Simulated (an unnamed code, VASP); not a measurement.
# GaSe: VASP beside the unnamed code

Aim: how closely do two programs agree when they are given the same cell, functional and k mesh? Of the first pair: The structure shown is the start of the unnamed-code relaxation below; VASP solves that cell, so the two are compared at the walk's first step.

Method: plane waves, with VASP 6.6.1 beside it; PBE, in the unnamed code.

**1. Starting point**

The cell holds 2 atoms: 1 Se and 1 Ga. Its edges and angles: a = 6.533 Å, b = 3.772 Å, c = 25.534 Å, α = 90.0°, β = 90.0°, γ = 30.0°. Vacuum lies along c. The height across the vacuum is the one that the program set for its solve, not the one typed.

**2. The unnamed code: relaxation, PBE**

The unnamed code runs on its default PAW (the set named soft_2) files.

The two programs are compared at the cell with which this relaxation starts, whose forces are those of its first step.

Input file input.yaml:

```yaml
crystal:
  lattice:
    - [6.53287255, 0.0, 0.0]
    - [3.26643628, 1.88587786, 0.0]
    - [0.0, 0.0, 16.93115]
  atoms:
    - { symbol: Se, position: [0.66666667, 0.0, 0.47439105] }
    - { symbol: Ga, position: [0.0, 0.0, 0.52560895] }
  periodic: [true, true, false]
kpoints:
  mp_grid: { grid: [14, 14, 1] }
scf:
  occupations: { method: fermi_dirac, width: 0.05 }
hamiltonian:
  xc: pbe
  pseudopotentials: { kind: paw }
output:
  forces: true
  stress: true
relax:
  f_tol: 0.02
  max_steps: 50
  cell: {}
```

Launch:

```console
$ dft run input.yaml --threads 4 --pin off --max-ram 8192MiB --backend cpu --events-out ev --progress --plain --runs-dir out
```

Numbers of over 12 decimals in the logs are rounded to 6 here.

The program printed:

```text
Warning: crystal.periodic: the lattice vector that does not repeat stood 0.000° off the slab's normal, 16.931 Å along it as the deck builds it. The run solves the slab on a vector along the normal, 25.534 Å long, with every atom where it was (on the deck's vector they left 16.06 Å outside them, and the widest stretch free of ions among them is 0.87 Å). A fractional position that the run reports is one of the run's ce [...]
crystal.periodic: the lattice vector that does not repeat stood 0.000° off the slab's normal, 16.931 Å along it as the deck builds it. The run solves the slab on a vector along the normal, 25.534 Å long, with every atom where it was (on the deck's vector they left 16.06 Å outside them, and the widest stretch free of ions among them is 0.87 Å). A fractional position that the run reports is one of the run's cell, which [...]
Engine: dft, x86_64-unknown-linux-gnu
Pseudopotentials: kind: paw
Pseudopotential: Se, paw, valence charge 16, recommended cutoff 420 eV (normal), Se.paw
Pseudopotential: Ga, paw, valence charge 13, recommended cutoff 420 eV (normal), Ga.paw
Functional definition: PBE
  parameter kappa = 0.804
  parameter beta = 0.066725
  exchange = pbe_x(kappa = kappa, mu = beta*pi^2/3)
  correlation = pbe_c(beta = beta)
Crystal: 2 atoms, lattice volume = 314.588 Å³
Basis set: ecut = 420 eV, 6193 PW (Γ), exchange–correlation on 90×54×360 points (8 copies of the dense FFT grid, shifted against one another)
Bands: 19, of which v1, the nominal top of the filled ones, is band 15 counted from 1 (14 counted from 0)
Symmetry: 6 space group operations
Space group: P3m1 (ITA 156), of the structure as read, at distance tolerance 6.8e-5 Å
k-points: 24 of 196 (time reversal used)
Non-local potential: Se, projectors of the file, l = 0: 2, l = 1: 2, l = 2: 3, l = 3: 1
Non-local potential: Ga, projectors of the file, l = 0: 2, l = 1: 2, l = 2: 3, l = 3: 1
PAW form: soft (Blöchl's): semilocal exchange-correlation on the pseudo side does not see the compensation charge
PAW one-centre angular grid: Se, 590 points (default); XC on 64 Gauss nodes
PAW one-centre angular grid: Ga, 590 points (default); XC on 64 Gauss nodes
Initial density: superposition of atomic densities (neutral atoms: chi_scale 0, normalization atom), corrected by the library's trained network
Initial wavefunctions: pseudopotential atomic-orbital guess
Functional: x = pbe(κ = 0.804, μ = 0.219515), c = pbe(β = 0.066725)
SCF iter   1: F=—  HF=-9251.753799 eV  |F-HF|=—  |Δ(HF+E_count)|=         —  Δρ=2.28e-3  dr2=5.84e-2  ethr=1.77e-3  ⟨swp⟩=9.2  Hψ=3081  notcnv=0
preconditioner: auto → LDOS  [insulator: Δε(μ)=0.115 eV  Ē_g=15.182 eV  σ=0.050 eV  W_gap=0.51  n_scr=14 (ndim 8)  ℏωp=9.1 eV  f_vac=0.800  D(μ)=1.75/eV (n_scr^D=8)  ε∞_Penn≈1.4  β→1.0]
SCF iter   2: F=—  HF=-9251.748619 eV  |F-HF|=—  |Δ(HF+E_count)|=   5.18e-3  Δρ=9.55e-4  dr2=8.80e-3  ethr=2.01e-4  ⟨swp⟩=4.0  Hψ=933  notcnv=0
[...]
SCF iter   8: F=-9252.152612 eV  HF=-9252.152612 eV  |F-HF|=6.71e-9  |Δ(HF+E_count)|=   1.92e-7  Δρ=2.78e-6  dr2=2.34e-8  ethr=6.90e-10  ⟨swp⟩=6.0  Hψ=1927  notcnv=0
SCF 3 converged in 8 iterations: F = -9252.152612 eV  dr2 = 2.34e-8
relax step   3: F+E_penalty+E_count = -9252.15261241 eV  Δ(F+E_penalty+E_count) = -4.099e-2 eV  max|allowed force component| = 8.171e-3 eV/Å  Δτ_max = 0.0325 Å  P = +0.721 N/m  Ω = 331.160 Å³  energy of the carried Pulay correction = -4.529e-4 eV  fix = [c, alpha, beta]  reactions: c +0.000 N/m  (8 SCF iters, dr2 threshold 2.00e-7 eV, accepted)
[...]
relax step   4: F+E_penalty+E_count = -9252.16198468 eV  Δ(F+E_penalty+E_count) = -9.372e-3 eV  max|allowed force component| = 3.234e-2 eV/Å  Δτ_max = 0.0075 Å  P = +0.239 N/m  Ω = 339.254 Å³  energy of the carried Pulay correction = -6.658e-4 eV  fix = [c, alpha, beta]  reactions: c +0.000 N/m  (6 SCF iters, dr2 threshold 2.00e-7 eV, accepted)
[...]
relax step   5: F+E_penalty+E_count = -9252.16383704 eV  Δ(F+E_penalty+E_count) = -1.852e-3 eV  max|allowed force component| = 1.365e-2 eV/Å  Δτ_max = 0.0091 Å  P = +0.013 N/m  Ω = 344.446 Å³  energy of the carried Pulay correction = -7.996e-4 eV  fix = [c, alpha, beta]  reactions: c +0.000 N/m  (8 SCF iters, dr2 threshold 1.21e-7 eV, accepted)
[...]
relax step   6: F+E_penalty+E_count = -9252.16447834 eV  Δ(F+E_penalty+E_count) = -6.413e-4 eV  max|allowed force component| = 1.412e-2 eV/Å  Δτ_max = 0.0000 Å  P = +0.011 N/m  Ω = 344.446 Å³  fix = [c, alpha, beta]  reactions: c +0.000 N/m  stress off target by 1.07e-2 N/m on what of the cell is left free  SCF on the basis re-selected at this cell (its energy is not comparable with the rows above)  (11 SCF iters)
basis re-selected at this cell: Δ(F+E_penalty+E_count) = -6.413e-4 eV, ΔP = -0.002 N/m vs the last step (what re-selecting the basis moved, of the pressure what is left beyond the Pulay correction that the steps carried, after the strain that the cell walked since its last selection, with what the two solves' SCF thresholds leave and, on support functions, any second-order correction that the steps lacked; it is no measure of the basis error at this ecutwfc). The dense FFT grid was sized anew with the basis: this SCF ran on 48×27×180 points, the steps before it on 45×27×180, so part of this shift can come from that change (see relax.cell in the input reference). [rest of the remark cut]
SCF converged after 11 iterations
Free energy (F): -9252.164478 eV
Harris-Foulkes:  -9252.164478 eV  (|F-HF|=5.42e-10)
Internal energy: -9252.141066 eV  (E = F + TS)
E sigma→0 (E₀):  -9252.152772 eV
Entropy (-TS):   -0.023412 eV (-11.706 meV/atom)
Fermi energy:    -4.512257 eV
--- Per-component energies (eV) ---
  E_band       = -806.192290
  E_kinetic    = 231.603798
  E_local      = -35824.212653  (includes V_loc(G=0)·N_el)
  E_nonlocal   = -172.582121
  E_hartree    = 17650.598236
  E_xc         = -172.020620
  E_vxc        = -154.066273  (∫ρ·V_xc dr)
  E_paw        = -3897.621225  (= ΣΔE_a)
  E_vpaw       = -188.130757  (= ΣTr[D̂ρ^β])
  E_aug_tail   = -0.000708  (compensation charges beyond the density's cutoff)
  E_ewald      = 12932.094227
  E_smearing   = -0.023412  (= −TS)
  E_closure    = -0.000000  (closes the sum)
  Σ components = -9252.164478   (vs F -9252.164478, Δ=0.00e0)
--- Forces (eV/Å), atoms counted from 1 ---
  atom   1  Se     0.00000000    -0.00000000     0.01412090
  atom   2  Ga    -0.00000000    -0.00000000    -0.01412078
  max |Σ_I F_I| component: 1.14e-7 eV/Å
--- 2D stress c σ (N/m, compression-positive) ---
        0.010652       0.000000       0.000000
        0.000000       0.010652       0.000000
        0.000000       0.000000       0.000000
  P = ½ c Tr σ = 0.0107 N/m
--- Relaxed structure (5 steps of the walk, 5 accepted, 1 SCFs on fresh bases) ---
  F+E_penalty+E_count = -9252.16447834 eV   max|allowed force component| = 1.412e-2 eV/Å   (the final SCF, on the basis selected at the relaxed cell)
  cell:  # Å, volume = 344.4458 Å³
    - [6.835862, -9.061911276872834e-9, 0]
    - [3.417931, 1.973343, 0]
    - [0, 0, 25.534356]
  atoms:
    - { symbol: Se, position: [0.666667, 2.5170944739769184e-18, 0.309533] }
    - { symbol: Ga, position: [0, -2.5170945798636127e-18, 0.353541] }
```

It took 20 s on 4 threads of Intel Xeon Platinum 8559C (Emerald Rapids), shared host; peak memory 0.75 GiB.

**3. VASP: single point, PBE, start cell, pair 1**

The same cell, functional, mesh and smearing now go to VASP, with its own data sets.

Lines of VASP's logs that name or quote its potential files are left out.

Input file INCAR:

```
SYSTEM = GaSe
PREC = Accurate
ENCUT = 400
EDIFF = 1E-06
NELM = 120
ISMEAR = -1
SIGMA = 0.05
LREAL = .FALSE.
ALGO = Normal
GGA = PE
NBANDS = 15
LORBIT = 11
LWAVE = .FALSE.
LCHARG = .FALSE.
ISIF = 2
LDIPOL = .TRUE.
IDIPOL = 3
DIPOL = 0.5 0.5 0.332
LVHAR = .TRUE.
LASPH = .TRUE.
GGA_COMPAT = .FALSE.
NELMDL = -8
```

Input file POSCAR:

```
GaSe
1.0
    6.5328730000      0.0000000000      0.0000000000
    3.2664360000      1.8858780000      0.0000000000
    0.0000000000      0.0000000000     25.5343560000
Se Ga
1 1
Direct
    0.6666665646      0.0000000000      0.3145560436
    0.0000000000      0.0000000000      0.3485172683
```

Input file KPOINTS:

```
Automatic mesh
0
Gamma
14 14 1
0 0 0
```

Potentials, in the order of the species: Se and Ga_d (PBE family, release 64).

Launch:

```console
$ mpirun -np 1 vasp_std
```

The program printed:

```text
[banner, memory and clock lines left out]
running    1 mpi-ranks, on    1 nodes
 distrk:  each k-point on    1 cores,    1 groups
 distr:  one band on    1 cores,    1 groups

 POSCAR found type information on POSCAR SeGa
 POSCAR found :  2 types and       2 ions
 LDA part: xc-table for (Slater+PW92), standard interpolation
 POSCAR, INCAR and KPOINTS ok, starting setup
 FFT: planning ... GRIDC
 FFT: planning ... GRID_SOFT
 FFT: planning ... GRID
 WAVECAR not read
 entering main loop
       N       E                     dE             d eps       ncg     rms          rms(c)
DAV:   1     0.872833870661E+02    0.87283E+02   -0.68286E+03   904   0.755E+02
DAV:   2     0.371520663417E+01   -0.83568E+02   -0.81792E+02   911   0.174E+02
DAV:   3    -0.578323296879E+01   -0.94984E+01   -0.94015E+01   929   0.596E+01
DAV:   4    -0.616434555468E+01   -0.38111E+00   -0.37964E+00  1017   0.132E+01
DAV:   5    -0.617136810727E+01   -0.70226E-02   -0.70218E-02   981   0.161E+00
DAV:   6    -0.617161186073E+01   -0.24375E-03   -0.24375E-03  1085   0.265E-01
DAV:   7    -0.617161320877E+01   -0.13480E-05   -0.13485E-05   966   0.232E-02
DAV:   8    -0.617161325082E+01   -0.42050E-07   -0.41701E-07   769   0.507E-03    0.428E+00
DAV:   9    -0.606091380968E+01    0.11070E+00   -0.21079E-01  1115   0.870E+00    0.262E+00
DAV:  10    -0.604519681019E+01    0.15717E-01   -0.12445E-01   972   0.280E+00    0.329E-01
DAV:  11    -0.604418597388E+01    0.10108E-02   -0.11533E-02   986   0.147E+00    0.237E-01
DAV:  12    -0.604368779964E+01    0.49817E-03   -0.22679E-03  1049   0.332E-01    0.101E-01
DAV:  13    -0.604360992306E+01    0.77877E-04   -0.19566E-04   986   0.139E-01    0.478E-02
DAV:  14    -0.604330981023E+01    0.30011E-03   -0.36663E-04   986   0.101E-01    0.179E-02
DAV:  15    -0.604332175742E+01   -0.11947E-04   -0.34629E-05   958   0.571E-02    0.998E-03
DAV:  16    -0.604346919592E+01   -0.14744E-03   -0.79760E-05   895   0.303E-02    0.977E-03
DAV:  17    -0.604363544887E+01   -0.16625E-03   -0.17405E-05   937   0.167E-02    0.382E-03
DAV:  18    -0.604373369877E+01   -0.98250E-04   -0.99557E-06   792   0.129E-02    0.222E-03
DAV:  19    -0.604378733937E+01   -0.53641E-04   -0.14691E-06   745   0.900E-03    0.956E-04
DAV:  20    -0.604381685070E+01   -0.29511E-04   -0.25881E-06   675   0.624E-03    0.646E-04
DAV:  21    -0.604383215105E+01   -0.15300E-04   -0.99449E-07   745   0.237E-03    0.320E-04
DAV:  22    -0.604383749050E+01   -0.53394E-05   -0.29861E-07   696   0.158E-03    0.176E-04
DAV:  23    -0.604383986420E+01   -0.23737E-05   -0.14530E-07   738   0.931E-04    0.110E-04
DAV:  24    -0.604384031328E+01   -0.44908E-06   -0.13846E-08   724   0.468E-04
   1 F= -.60438403E+01 E0= -.60349246E+01  d E =-.178313E-01
```

Parts of OUTCAR (step 3):

```text
ion  position               nearest neighbor table
   1  0.667  0.000  0.315-   2 2.34   2 2.34   2 2.34
   2  0.000  0.000  0.349-   1 2.34   1 2.34   1 2.34

  LATTYP: Found a hexagonal cell.
 ALAT       =     3.7717564219
 C/A-ratio  =     6.7698846755

 Subroutine GETGRP returns: Found  6 space group operations
 (whereof  6 operations were pure point group operations)

The static configuration has the point symmetry C_3v.

 Found     24 irreducible k-points:

   k-points           NKPTS =     24   k-points in BZ     NKDIM =     24   number of bands    NBANDS=     15

   dimension x,y,z NGX =    48 NGY =   28 NGZ =  168
   dimension x,y,z NGXF=    96 NGYF=   56 NGZF=  336

   ENCUT  =  400.0 eV  29.40 Ry    5.42 a.u.  10.65  6.15 41.64*2*pi/ulx,y,z

   NELECT =      19.0000    total number of electrons

 k-points in reciprocal lattice and weights: Automatic mesh
   0.00000000  0.00000000  0.00000000       0.005
   0.07142857 -0.00000000  0.00000000       0.031
   0.14285714  0.00000000  0.00000000       0.031
   0.21428571  0.00000000  0.00000000       0.031
   0.28571429  0.00000000  0.00000000       0.031
   0.35714286  0.00000000  0.00000000       0.031
   0.42857143  0.00000000  0.00000000       0.031
   0.50000000  0.00000000  0.00000000       0.015
   0.00000000  0.07142857  0.00000000       0.031
[...]
0.00000000  0.28571429  0.00000000       0.031
  -0.07142857  0.28571429  0.00000000       0.031

 dipolmoment           0.000000      0.000000     -0.011470 electrons x Angstroem

 average (electrostatic) potential at core
       1 -62.2886       2 -73.8416

 E-fermi :  -2.7147

 k-point     1 :       0.0000    0.0000    0.0000
  band No.  band energies     occupation
    ...
      6     -17.7771      2.00000
      7      -8.2941      2.00000
      8      -5.4848      2.00000
      9      -5.4848      2.00000
     10      -3.2543      1.99996
     11      -1.3581      0.00000
     12       0.9047      0.00000
     13       1.0167      0.00000
     14       1.0167      0.00000
     15       1.1666      0.00000

 k-point     2 :       0.0714   -0.0000    0.0000
  band No.  band energies     occupation
    ...
      6     -17.7326      2.00000
      7      -8.2890      2.00000
      8      -5.9453      2.00000
      9      -5.5751      2.00000
     10      -2.9581      1.98473
     11      -1.1681      0.00000
     12       0.8030      0.00000
     13       1.0245      0.00000
     14       1.1976      0.00000
     15       1.2390      0.00000

 k-point     3 :       0.1429    0.0000    0.0000
  band No.  band energies     occupation
    ...
      5     -18.2418      2.00000
      6     -17.5988      2.00000
      7      -8.3559      2.00000
      8      -6.7272      2.00000
      9      -5.8090      2.00000
     10      -2.5960      0.17018
     11      -0.8148      0.00000
     12       0.6988      0.00000
     13       1.2293      0.00000
     14       1.4480      0.00000
    ...

  Total        4.2408141      4.2408141      1.6803620     -0.0000011      0.0000000      0.0000000
  in kB       21.5981772     21.5981773      8.5579690     -0.0000057      0.0000000      0.0000000
  external PRESSURE =      17.2514412 kB  Pullay stress =       0.0000000 kB

  energy-cutoff  :      400.00
  volume of cell :      314.59
      direct lattice vectors                 reciprocal lattice vectors
     6.532873000  0.000000000  0.000000000     0.153072010 -0.265128457  0.000000000
     3.266436000  1.885878000  0.000000000     0.000000000  0.530256994  0.000000000
     0.000000000  0.000000000 25.534356000     0.000000000  0.000000000  0.039162922

 POSITION                                       TOTAL-FORCE (eV/Angst)
 -----------------------------------------------------------------------------------
      4.35525      0.00000      8.03199         0.000000      0.000000     -2.006050
      0.00000      0.00000      8.89916        -0.000000     -0.000000      2.006050
 -----------------------------------------------------------------------------------
    total drift:                                0.000152     -0.000013      0.000580

  FREE ENERGIE OF THE ION-ELECTRON SYSTEM (eV)
  ---------------------------------------------------
  free  energy   TOTEN  =        -6.0438403133 eV

  energy  without entropy=       -6.0260089720  energy(sigma->0) =       -6.03492464

 vacuum level on the upper side and lower side of the slab         1.202         1.370

 total charge
# of ion       s       p       d       tot
------------------------------------------
    1        1.464   2.411   0.047   3.923
    2        0.999   0.710  10.006  11.715
--------------------------------------------------
tot          2.463   3.121  10.053  15.638

[... 3 further parts left out ...]
```

This run has no spin polarisation. Its electron count is odd, so without a moment it is a metal by construction.

**4. Differences**

Known differences besides the potentials themselves: the unnamed code cuts the interaction across the vacuum, VASP repeats the sheet with a dipole correction (LDIPOL); the data sets hold 29 valence electrons in the unnamed code (on its default PAW (the set named soft_2) files) and 19 in VASP; the cutoff is 420 eV in the unnamed code and 400 eV in VASP. Total energies have different zeros and are not compared.

Forces (eV/Å; atoms numbered as in POSCAR):

| atom | unnamed code x, y, z | VASP x, y, z |
| --- | --- | --- |
| Se1 | 0.000, 0.000, -1.980 | 0.000, 0.000, -2.006 |
| Ga2 | 0.000, 0.000, 1.980 | 0.000, 0.000, 2.006 |

The forces differ by 15 meV/Å r.m.s., which is 1.3 % of the r.m.s. force of 1.158 eV/Å (both taken over all components). Where the cell holds vacuum, a pressure given here is an average over it and none of the material.

**5. The unnamed code: relaxation, PBE**

This run makes the geometry at which the two programs are then compared.

The structure compared here is the end of the unnamed-code relaxation.

This is the run of step 2 again, met here at its other cell.

**6. VASP: single point, PBE, relaxed cell, pair 2**

The same cell, functional, mesh and smearing now go to VASP, with its own data sets.

INCAR is that of step 3.

Input file POSCAR:

```
GaSe
1.0
    6.8358619779     -0.0000000091      0.0000000000
    3.4179309915      1.9733433720      0.0000000000
    0.0000000000      0.0000000000     25.5343558952
Se Ga
1 1
Direct
    0.6666666667      0.0000000000      0.3095326291
    0.0000000000      0.0000000000      0.3535406855
```

KPOINTS is that of step 3.

Launch:

```console
$ mpirun -np 1 vasp_std
```

The program printed:

```text
[... set-up lines as in an earlier step ...]
 entering main loop
       N       E                     dE             d eps       ncg     rms          rms(c)
DAV:   1     0.834419626965E+02    0.83442E+02   -0.65768E+03   896   0.732E+02
DAV:   2     0.336562582468E+01   -0.80076E+02   -0.78266E+02   912   0.173E+02
DAV:   3    -0.630193303300E+01   -0.96676E+01   -0.95688E+01   935   0.579E+01
DAV:   4    -0.661701763621E+01   -0.31508E+00   -0.31355E+00  1044   0.124E+01
[...]
DAV:  22    -0.647165155988E+01   -0.58965E-05   -0.33401E-07   752   0.154E-03    0.210E-04
DAV:  23    -0.647165309298E+01   -0.15331E-05   -0.50585E-08   731   0.904E-04    0.127E-04
DAV:  24    -0.647165387372E+01   -0.78074E-06   -0.31766E-08   668   0.570E-04
   1 F= -.64716539E+01 E0= -.64599219E+01  d E =-.234639E-01
```

Parts of OUTCAR (step 6):

```text
  Total       -0.0132360     -0.0132360     -0.0512265      0.0000000     -0.0000000     -0.0000000
  in kB       -0.0615667     -0.0615667     -0.2382781      0.0000000     -0.0000000     -0.0000000
  external PRESSURE =      -0.1204705 kB  Pullay stress =       0.0000000 kB

 POSITION                                       TOTAL-FORCE (eV/Angst)
 -----------------------------------------------------------------------------------
      4.55724     -0.00000      7.90372         0.000000      0.000000     -0.007556
      0.00000      0.00000      9.02743        -0.000000     -0.000000      0.007556
 -----------------------------------------------------------------------------------
    total drift:                                0.000001      0.000001      0.000233

  FREE ENERGIE OF THE ION-ELECTRON SYSTEM (eV)
  ---------------------------------------------------
  free  energy   TOTEN  =        -6.4716538737 eV

  energy  without entropy=       -6.4481900111  energy(sigma->0) =       -6.45992194

[... 1 part as in an earlier step ...]

[... 2 further parts left out ...]
[key lines of the parts left out:]
E-fermi :  -3.3622
```

**7. Side by side**

What differs besides the data sets and the points named for the pairs above, as far as they apply: the data sets hold 29 valence electrons in the unnamed code (on its default PAW (the set named soft_2) files) and 19 in VASP. Total energies have different zeros and are not compared.

The largest component of a force difference here is 22 meV/Å. Where the cell holds vacuum, a pressure given here is an average over it and none of the material.

**8. Summary of results**

```yaml
r_m_s_force_difference_single_point_pbe_start_cell_pair_1: 1.3 % of the r.m.s. force
r_m_s_force_difference_single_point_pbe_relaxed_cell_pair_2: 13 meV/Å
```

In words: The r.m.s. force difference is 13 meV/Å (single point, PBE, relaxed cell, pair 2), at about the 12 meV/Å picked in this series as the mark of a large difference. The data sets hold unlike numbers of valence electrons (29 in the unnamed code and 19 in VASP), so part of the differences may come from the potentials. What causes the difference of the single point, PBE, relaxed cell, pair 2 pair stays open here. Such differences can come from data sets, numerical settings and the points named under the comparisons, not from the functional's error against experiment.

[Lines on the potential files, build, host, timing and source positions are cut from VASP's logs without a mark.]

[Logs are printed without paths, hosts, clocks, repeated set-up lines and the standing remarks that a program may print on its own settings, such as how far it seeks lower states.]

[Hosts, paths, dates, database ids (printed as entryN), source tags and the programs' standing remarks are cut or masked in the printed files.]

[VASP runs that did not converge can be left out without a line of their own.]
